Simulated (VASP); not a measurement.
# Settings for GaP: energy along a vibration (SMASS = -2)

GaP, atoms displaced along the mode, 2 atoms in the cell. R2SCAN, energy along a line of displacements; PAW potentials Ga_d, P (PBE set). VASP 6.6.1.

Wanted: harmonic frequency within 1 %.

Mode: optical mode at Gamma along x.

POSCAR of the starting run:
```
GaP
1.0
    0.0000000000      2.7252500000      2.7252500000
    2.7252500000      0.0000000000      2.7252500000
    2.7252500000      2.7252500000      0.0000000000
Ga P
1 1
Direct
    0.0045147332     -0.0045147332     -0.0045147332
    0.2398371807      0.2601628193      0.2601628193

    0.0061518884   0.0000000000   0.0000000000
   -0.0138481116   0.0000000000   0.0000000000
```

The series start from k mesh: 5 × 5 × 5; Cutoff (eV): 380; Step along the mode (Å): 0.02; Electronic threshold (eV): 1e-7; Precision and projection: Accurate, reciprocal space. Each series keeps the choices made before it, and each single choice may use up half of a tolerance.

## k mesh

| k mesh | Harmonic frequency (THz) | Time (s) |
|---|---|---|
| 2 × 2 × 2 | 11.2 | 84 |
| 3 × 3 × 3 | 10.96 | 80 |
| 4 × 4 × 4 | 10.86 | 153 |
| 5 × 5 × 5 | 10.83 | 234 |
| 6 × 6 × 6 | 10.81 | 366 |
| 8 × 8 × 8 (reference) | 10.8 | 784 |

## Cutoff (eV)

| Cutoff (eV) | Harmonic frequency (THz) | Time (s) |
|---|---|---|
| 200 | 10.72 | 96 |
| 250 | 10.79 | 121 |
| 290 | 10.87 | 128 |
| 330 | 10.86 | 124 |
| 380 | 10.83 | 234 |
| 430 (reference) | 10.83 | 226 |

## Electronic threshold (eV)

| Electronic threshold (eV) | Harmonic frequency (THz) | Time (s) |
|---|---|---|
| 0.001 | 10.78 | 93 |
| 0.0001 | 10.81 | 101 |
| 1e-5 | 10.81 | 106 |
| 1e-6 | 10.81 | 132 |
| 1e-7 | 10.81 | 170 |
| 1e-8 (reference) | 10.81 | 202 |

## Precision and projection

| Precision and projection | Harmonic frequency (THz) | Time (s) |
|---|---|---|
| Accurate, reciprocal space | 10.78 | 93 |
| Normal, reciprocal space | 10.79 | 60 |
| Normal, Auto | 10.8 | 61 |

## Question

The rows run from the loosest to the tightest (no order: precision and projection). For each series: choose the loosest value from which every tighter one stays within half of the tolerance; where there is no order, keep the first row unless others stay within half of the tolerance and take at least 30 % less time, and then take the fastest.

## Answer

- k mesh: 5 × 5 × 5
- Cutoff (eV): 250
- Electronic threshold (eV): 0.001
- Precision and projection: Normal, reciprocal space

Also changed on the way: Step along the mode (Å): 0.08.

## All choices together

| Input | Harmonic frequency (THz) | Time (s) |
|---|---|---|
| defaults on a coarse mesh (naive) | 10.85 | 7.7 |
| chosen settings | 10.79 | 60 |
| reference settings throughout | 10.82 | 968 |

The tolerance is met.

## The input

INCAR:
```
SYSTEM = GaP
METAGGA  = R2SCAN         ! meta-GGA
LMIXTAU  = .TRUE.       
PREC     = Normal         ! precision mode
ENCUT    = 250            ! plane-wave cutoff, eV
EDIFF    = 0.001          ! SCF threshold, eV
ALGO     = Normal         ! electronic algorithm
LREAL    = .FALSE.        ! projectors in reciprocal space
LASPH    = .TRUE.         ! aspherical terms in the spheres
ISMEAR   = 0              ! smearing method
SIGMA    = 0.03           ! smearing width, eV
ISYM     = 0            
LWAVE    = .FALSE.        ! write WAVECAR
LCHARG   = .FALSE.        ! write CHGCAR
IBRION   = 0              ! ionic algorithm
SMASS    = -2           
POTIM    = 1              ! step
NSW      = 9              ! ionic steps
NELMIN   = 4            
KPAR     = 2             
```

KPOINTS:
```
Automatic mesh
0
Gamma
  5 5 5
  0 0 0
```

POSCAR:
```
GaP
1.0
    0.0000000000      2.7252500000      2.7252500000
    2.7252500000      0.0000000000      2.7252500000
    2.7252500000      2.7252500000      0.0000000000
Ga P
1 1
Direct
    0.0180589330     -0.0180589330     -0.0180589330
    0.2093487229      0.2906512771      0.2906512771

    0.0246075535   0.0000000000   0.0000000000
   -0.0553924465   0.0000000000   0.0000000000
```

Commands:
```
cat potpaw_PBE.64/Ga_d/POTCAR potpaw_PBE.64/P/POTCAR > POTCAR
mpirun -np 2 vasp_std > vasp.out
```

The naive input happens to agree within the tolerance here, in 7.7 s.

Limits: NELMIN = 4 forces that many electronic steps, so a loose EDIFF looks better here than it is.

The chosen input took VASP 6.6.1 60 s on 2 cores (Intel Xeon Platinum 8259CL @ 2.50GHz (Skylake/Cascade Lake)), a shared host.

## An input that fails: SMASS left out, so the atoms move under their forces

It runs to its end, but against the unchanged starting input it is off by 4.5 % in the harmonic frequency.

Changes against the starting input:
```
- SMASS = -2
```
